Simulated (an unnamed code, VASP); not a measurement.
# TiNi in two plane-wave programs

Wanted: the spread between two codes on one cell, functional and k mesh. The cell is taken from a series of VASP runs on this material, whose earlier steps may have relaxed, scaled or displaced it; both programs get it as it stands.

Program: the unnamed code. Level of theory: plane waves, with VASP 6.6.1 beside it; relaxation of cell and atoms at LDA. Results are calculated unless marked as measured.

## (1) The starting structure

Symmetry: P2_1/m, No. 11, monoclinic system. Conventional cell: a = 2.875 Å, b = 3.923 Å, c = 4.657 Å, α = 90.00°, β = 101.76°, γ = 90.00°. Ni has 7 Ti at 2.47 to 2.56 Å and 2 Ni at 2.51 Å nearest. Ti has 7 Ni at 2.47 to 2.56 Å nearest. Farther neighbours are not listed.

Structure file:

```cif
data_structure
_symmetry_space_group_name_H-M 'P2_1/m'
_symmetry_Int_Tables_number 11
_cell_length_a 2.8753
_cell_length_b 3.9231
_cell_length_c 4.6565
_cell_angle_alpha 90.000
_cell_angle_beta 101.762
_cell_angle_gamma 90.000
_cell_volume 51.42
loop_
_atom_site_label
_atom_site_type_symbol
_atom_site_symmetry_multiplicity
_atom_site_Wyckoff_symbol
_atom_site_fract_x
_atom_site_fract_y
_atom_site_fract_z
_atom_site_occupancy
Ni1 Ni 2 e 0.06168 0.75000 0.17164 1
Ti1 Ti 2 e 0.60951 0.25000 0.28374 1
```

## (2) VASP: relaxation of cell and atoms, LDA

The relaxed volume is the usual yardstick between codes: its relative difference is about their pressure difference at one cell divided by the bulk modulus.

Lines of VASP's logs that name or quote its potential files are left out.

The input, INCAR:

```
SYSTEM = TiNi
PREC = Accurate
ENCUT = 450
EDIFF = 1E-06
NELM = 100
ISMEAR = 1
SIGMA = 0.15
LREAL = .FALSE.
ALGO = Normal
GGA = CA
NBANDS = 33
ISPIN = 2
MAGMOM = 1 1 1 1
LASPH = .TRUE.
LMAXMIX = 4
LORBIT = 11
LWAVE = .FALSE.
LCHARG = .FALSE.
KPAR = 8
IBRION = 2
NSW = 50
ISIF = 3
EDIFFG = -0.006
```

The input, POSCAR:

```
TiNi
1.0
    2.8736329058      0.0000000000     -0.0966326410
    0.0000000000      3.9231066276      0.0000000000
   -0.7955002300      0.0000000000      4.5880811881
Ni Ti
2 2
Direct
    0.0616806448      0.7500000000      0.1716418127
    0.9383193552      0.2500000000      0.8283581873
    0.6095141627      0.2500000000      0.2837415485
    0.3904858373      0.7500000000      0.7162584515
```

The input, KPOINTS:

```
Automatic mesh
0
Gamma
12 10 8
0 0 0
```

PAW data sets: Ni and Ti_sv (LDA family, release 64).

Launch:

```sh
mpirun -np 8 vasp_std
```

Numbers of over 12 decimals in the logs are rounded to 6 here.

Log:

```text
[banner, memory and clock lines left out]
running    8 mpi-ranks, on    1 nodes
 distrk:  each k-point on    1 cores,    8 groups
 distr:  one band on    1 cores,    1 groups

 POSCAR found type information on POSCAR NiTi
 POSCAR found :  2 types and       4 ions
|                                                                             |
|           W    W    AA    RRRRR   N    N  II  N    N   GGGG   !!!           |
|           W    W   A  A   R    R  NN   N  II  NN   N  G    G  !!!           |
|           W    W  A    A  R    R  N N  N  II  N N  N  G       !!!           |
|           W WW W  AAAAAA  RRRRR   N  N N  II  N  N N  G  GGG   !            |
|           WW  WW  A    A  R   R   N   NN  II  N   NN  G    G                |
|           W    W  A    A  R    R  N    N  II  N    N   GGGG   !!!           |
|                                                                             |
|     For optimal performance we recommend to set                             |
|       NCORE = 2 up to number-of-cores-per-socket                            |
|     NCORE specifies how many cores store one orbital (NPAR=cpu/NCORE).      |
|     This setting can greatly improve the performance of VASP for DFT.       |
|     The default, NCORE=1 might be grossly inefficient on modern             |
|     multi-core architectures or massively parallel machines. Do your        |
|     Unfortunately you need to use the default for GW and RPA                |
|     calculations (for HF NCORE is supported but not extensively tested      |
|     yet).                                                                   |
|                                                                             |

 LDA part: xc-table for (Slater(with rela. corr.)+CA(PZ))
 , standard interpolation
 POSCAR, INCAR and KPOINTS ok, starting setup
 FFT: planning ... GRIDC
 FFT: planning ... GRID_SOFT
 FFT: planning ... GRID
 WAVECAR not read
 entering main loop
       N       E                     dE             d eps       ncg     rms          rms(c)
DAV:   1     0.413875696165E+03    0.41388E+03   -0.18968E+04 39912   0.165E+03
DAV:   2     0.118275306265E+02   -0.40205E+03   -0.38731E+03 40025   0.427E+02
DAV:   3    -0.324224610358E+02   -0.44250E+02   -0.42783E+02 60746   0.138E+02
DAV:   4    -0.360442356554E+02   -0.36218E+01   -0.35758E+01 54197   0.328E+01
DAV:   5    -0.362009574483E+02   -0.15672E+00   -0.15669E+00 51754   0.611E+00    0.226E+01
DAV:   6    -0.337661380909E+02    0.24348E+01   -0.30087E+01 45523   0.657E+01    0.129E+01
DAV:   7    -0.347939676293E+02   -0.10278E+01   -0.22401E+01 55669   0.544E+01    0.215E+01
DAV:   8    -0.319839922259E+02    0.28100E+01   -0.84718E+00 52871   0.379E+01    0.270E+00
DAV:   9    -0.319741201609E+02    0.98721E-02   -0.44720E-01 57117   0.694E+00    0.190E+00
DAV:  10    -0.319776231274E+02   -0.35030E-02   -0.65595E-02 47637   0.172E+00    0.135E+00
DAV:  11    -0.319720082431E+02    0.56149E-02   -0.17975E-02 57218   0.166E+00    0.394E-01
DAV:  12    -0.319712225294E+02    0.78571E-03   -0.19358E-03 50180   0.391E-01    0.225E-01
DAV:  13    -0.319707649788E+02    0.45755E-03   -0.97825E-04 51277   0.284E-01    0.715E-02
DAV:  14    -0.319707129343E+02    0.52045E-04   -0.16667E-04 44786   0.124E-01    0.336E-02
DAV:  15    -0.319707061391E+02    0.67952E-05   -0.16087E-05 49906   0.339E-02    0.147E-02
DAV:  16    -0.319707049867E+02    0.11525E-05   -0.24117E-06 34550   0.135E-02    0.573E-03
DAV:  17    -0.319707047831E+02    0.20357E-06   -0.36159E-07 20955   0.565E-03
   1 F= -.31970705E+02 E0= -.31972196E+02  d E =-.319707E+02  mag=    -0.0000
[... from here on, the cycles between the ionic steps are left out ...]
   2 F= -.31970641E+02 E0= -.31972122E+02  d E =0.635602E-04  mag=     0.0000
   6 F= -.31970819E+02 E0= -.31972299E+02  d E =-.570130E-04  mag=     0.0000
   7 F= -.31970844E+02 E0= -.31972324E+02  d E =-.253274E-04  mag=     0.0000
   8 F= -.31970893E+02 E0= -.31972371E+02  d E =-.746142E-04  mag=    -0.0000
   9 F= -.31970963E+02 E0= -.31972438E+02  d E =-.144223E-03  mag=     0.0000
  10 F= -.31971066E+02 E0= -.31972536E+02  d E =-.247432E-03  mag=     0.0000
  11 F= -.31971039E+02 E0= -.31972470E+02  d E =-.220441E-03  mag=    -0.0000
  12 F= -.31971086E+02 E0= -.31972546E+02  d E =-.267583E-03  mag=    -0.0000
  13 F= -.31971140E+02 E0= -.31972602E+02  d E =-.536711E-04  mag=     0.0000
  14 F= -.31971190E+02 E0= -.31972643E+02  d E =-.103877E-03  mag=     0.0000
  15 F= -.31971191E+02 E0= -.31972646E+02  d E =-.105323E-03  mag=     0.0000
 curvature:  -7.86 expect dE=-0.115E-03 dE for cont linesearch -0.307E-07
 trial: gam= 0.24643 g(F)=  0.166E-05 g(S)=  0.129E-04 ort = 0.123E-05 (trialstep = 0.133E+01)
 search vector abs. value=  0.388E-04
 bond charge predicted
       N       E                     dE             d eps       ncg     rms          rms(c)
DAV:   1    -0.319714164400E+02   -0.22515E-03   -0.12156E-02 44049   0.124E+00    0.156E-01
DAV:   2    -0.319720269878E+02   -0.61055E-03   -0.53106E-03 49248   0.904E-01    0.296E-01
DAV:   3    -0.319712309478E+02    0.79604E-03   -0.25207E-03 50167   0.677E-01    0.578E-02
DAV:   4    -0.319711943042E+02    0.36644E-04   -0.13746E-04 60376   0.982E-02    0.186E-02
DAV:   5    -0.319711925623E+02    0.17419E-05   -0.14722E-05 61321   0.232E-02    0.101E-02
DAV:   6    -0.319711935360E+02   -0.97375E-06   -0.36910E-06 46002   0.103E-02
  16 F= -.31971194E+02 E0= -.31972651E+02  d E =-.205414E-05  mag=    -0.0000
 trial-energy change:   -0.000002  1 .order   -0.000016   -0.000020   -0.000012
 step:   3.1842(harm=  3.1842)  dis= 0.00169  next Energy=   -31.971215 (dE=-0.237E-04)
 reached required accuracy - stopping structural energy minimisation
```

Parts of OUTCAR (step 2):

```text
ion  position               nearest neighbor table
   1  0.062  0.750  0.172-   3 2.47   3 2.47   4 2.49   3 2.50   3 2.50   2 2.51   2 2.51   4 2.52
                             4 2.56
   2  0.938  0.250  0.828-   4 2.47   4 2.47   3 2.49   4 2.50   4 2.50   1 2.51   1 2.51   3 2.52
                             3 2.56
   3  0.610  0.250  0.284-   1 2.47   1 2.47   2 2.49   1 2.50   1 2.50   2 2.52   2 2.56
   4  0.390  0.750  0.716-   2 2.47   2 2.47   1 2.49   2 2.50   2 2.50   1 2.52   1 2.56

  LATTYP: Found a simple monoclinic cell.
 ALAT       =     2.8752571963
 B/A-ratio  =     1.3644367651
 C/A-ratio  =     1.6195191451
 COS(beta)  =    -0.2038530469

 Subroutine GETGRP returns: Found  4 space group operations
 (whereof  2 operations were pure point group operations)

The static configuration has the point symmetry S_2 .
 The point group associated with its full space group is C_2h.

 Found    300 irreducible k-points:

   k-points           NKPTS =    300   k-points in BZ     NKDIM =    300   number of bands    NBANDS=     33

   dimension x,y,z NGX =    20 NGY =   28 NGZ =   32
   dimension x,y,z NGXF=    40 NGYF=   56 NGZF=   64

   ENCUT  =  450.0 eV  33.07 Ry    5.75 a.u.   4.97  6.79  8.05*2*pi/ulx,y,z

   NELECT =      44.0000    total number of electrons

 k-points in reciprocal lattice and weights: Automatic mesh
   0.00000000  0.00000000  0.00000000       0.001
   0.08333333  0.00000000  0.00000000       0.002
   0.16666667  0.00000000  0.00000000       0.002
   0.25000000  0.00000000  0.00000000       0.002
   0.33333333  0.00000000  0.00000000       0.002
   0.41666667  0.00000000 -0.00000000       0.002
   0.50000000  0.00000000  0.00000000       0.001
   0.00000000  0.10000000  0.00000000       0.002
   0.08333333  0.10000000  0.00000000       0.004
[...]
0.41666667  0.50000000  0.50000000       0.002
   0.50000000  0.50000000  0.50000000       0.001

 average (electrostatic) potential at core
       1 -81.8747       2 -81.8747       3 -71.1107       4 -71.1107

 E-fermi :   9.7713

 spin component 1
 k-point     1 :       0.0000    0.0000    0.0000
  band No.  band energies     occupation
    ...
     17       7.5070      1.00000
     18       7.9248      1.00000
     19       7.9290      1.00000
     20       8.0120      1.00000
     21       9.2822      1.00002
     22       9.9429     -0.03435
     23      10.2098     -0.00014
     24      10.2995     -0.00000
     25      11.6116     -0.00000
     26      11.6166     -0.00000
    ...

 k-point     2 :       0.0833    0.0000    0.0000
  band No.  band energies     occupation
    ...
     17       7.4824      1.00000
     18       7.8720      1.00000
     19       7.9613      1.00000
     20       7.9917      1.00000
     21       9.2104      1.00000
     22       9.9559     -0.03545
     23      10.1994     -0.00021
     24      10.3671     -0.00000
     25      10.9839     -0.00000
     26      11.5626     -0.00000
    ...

 k-point     3 :       0.1667    0.0000    0.0000
  band No.  band energies     occupation
    ...
     17       7.4174      1.00000
     18       7.7715      1.00000
     19       7.9279      1.00000
     20       8.0626      1.00000
     21       9.0549      1.00000
     22       9.9044     -0.00925
     23       9.9884     -0.02991
     24      10.4600     -0.00000
     25      10.6254     -0.00000
     26      11.4835     -0.00000
    ...

 k-point     4 :       0.2500    0.0000    0.0000
  band No.  band energies     occupation
    ...
     18       7.7460      1.00000
     19       7.8224      1.00000
     20       8.2429      1.00000
     21       8.9308      1.00000
     22       9.2388      1.00000
     23      10.0159     -0.02165
     24      10.4385     -0.00000
     25      11.0621     -0.00000
     26      11.3435     -0.00000
     27      11.4478     -0.00000
    ...

 k-point     5 :       0.3333    0.0000    0.0000
  band No.  band energies     occupation
    ...
     18       7.6994      1.00000
     19       7.8780      1.00000
     20       8.4386      1.00000
     21       8.7035      1.00000
     22       8.9287      1.00000
     23       9.9536     -0.03545
     24      10.4288     -0.00000
     25      11.2404     -0.00000
     26      11.2979     -0.00000
     27      11.5560     -0.00000
    ...

 k-point     6 :       0.4167    0.0000   -0.0000
  band No.  band energies     occupation
    ...
     19       8.1659      1.00000
     20       8.3830      1.00000
     21       8.5384      1.00000
     22       9.0996      1.00000
     23       9.7417      0.66332
     24      10.3856     -0.00000
     25      11.1376     -0.00000
     26      11.2866     -0.00000
     27      11.3044     -0.00000
     28      12.4349     -0.00000
    ...

  Total       -0.0187136     -0.0026571      0.0073787      0.0000000      0.0000000     -0.0005544
  in kB       -0.5837671     -0.0828882      0.2301764      0.0000000      0.0000000     -0.0172929
  external PRESSURE =      -0.1454930 kB  Pullay stress =       0.0000000 kB

  energy-cutoff  :      450.00
  volume of cell :       51.36
      direct lattice vectors                 reciprocal lattice vectors
     2.867978069  0.000000000 -0.128100373     0.351549691  0.000000000  0.064299603
     0.000000000  3.915474284  0.000000000     0.000000000  0.255396902  0.000000000
    -0.843436155  0.000000000  4.611377139     0.009765770  0.000000000  0.218641151

 POSITION                                       TOTAL-FORCE (eV/Angst)
 -----------------------------------------------------------------------------------
      0.04822      2.93661      0.78155        -0.000166      0.000000     -0.000609
      1.97632      0.97887      3.70173         0.000166     -0.000000      0.000609
      1.53135      0.97887      1.23231         0.000120      0.000000     -0.000094
      0.49320      2.93661      3.25096        -0.000120      0.000000      0.000094
 -----------------------------------------------------------------------------------
    total drift:                                0.000000      0.000000      0.000000

  FREE ENERGIE OF THE ION-ELECTRON SYSTEM (eV)
  ---------------------------------------------------
  free  energy   TOTEN  =       -31.9711935360 eV

  energy  without entropy=      -31.9755653366  energy(sigma->0) =      -31.97265080

 reached required accuracy - stopping structural energy minimisation

 total charge
# of ion       s       p       d       tot
------------------------------------------
    1        0.630   0.567   8.348   9.545
    2        0.630   0.567   8.348   9.545
    3        2.249   6.175   1.929  10.353
    4        2.249   6.175   1.929  10.353
--------------------------------------------------
tot          5.758  13.486  20.554  39.798

 magnetization (x)
# of ion       s       p       d       tot
------------------------------------------
    1        0.000   0.000   0.000   0.000
    2        0.000   0.000   0.000   0.000
    3       -0.000   0.000  -0.000  -0.000
    4       -0.000   0.000  -0.000  -0.000
--------------------------------------------------
tot         -0.000   0.000   0.000  -0.000

[... 1 further part left out ...]
```

CONTCAR:

```
TiNi
   1.00000000000000
     2.8679780689069920    0.0000000000000000   -0.1281003728839180
     0.0000000000000000    3.9154742836958709    0.0000000000000000
    -0.8434361546787412    0.0000000000000000    4.6113771385331921
  Ni              Ti
     2     2
Direct
     0.0672057922144384    0.7500000000000000    0.1713488358081647
     0.9327942077855617    0.2500000000000000    0.8286511641918354
     0.6175815214744295    0.2500000000000000    0.2843893440211731
     0.3824184785255704    0.7500000000000000    0.7156106559788268
```

The moments of VASP's start collapse, so its state is non-magnetic.

(Continued in part 2 of 2.)

[Lines on the potential files, build, host, timing and source positions are cut from VASP's logs without a mark.]

[Logs are printed without paths, hosts, clocks, repeated set-up lines and the standing remarks that a program may print on its own settings, such as how far it seeks lower states.]

[Hosts, paths, dates, database ids (printed as entryN), source tags and the programs' standing remarks are cut or masked in the printed files.]
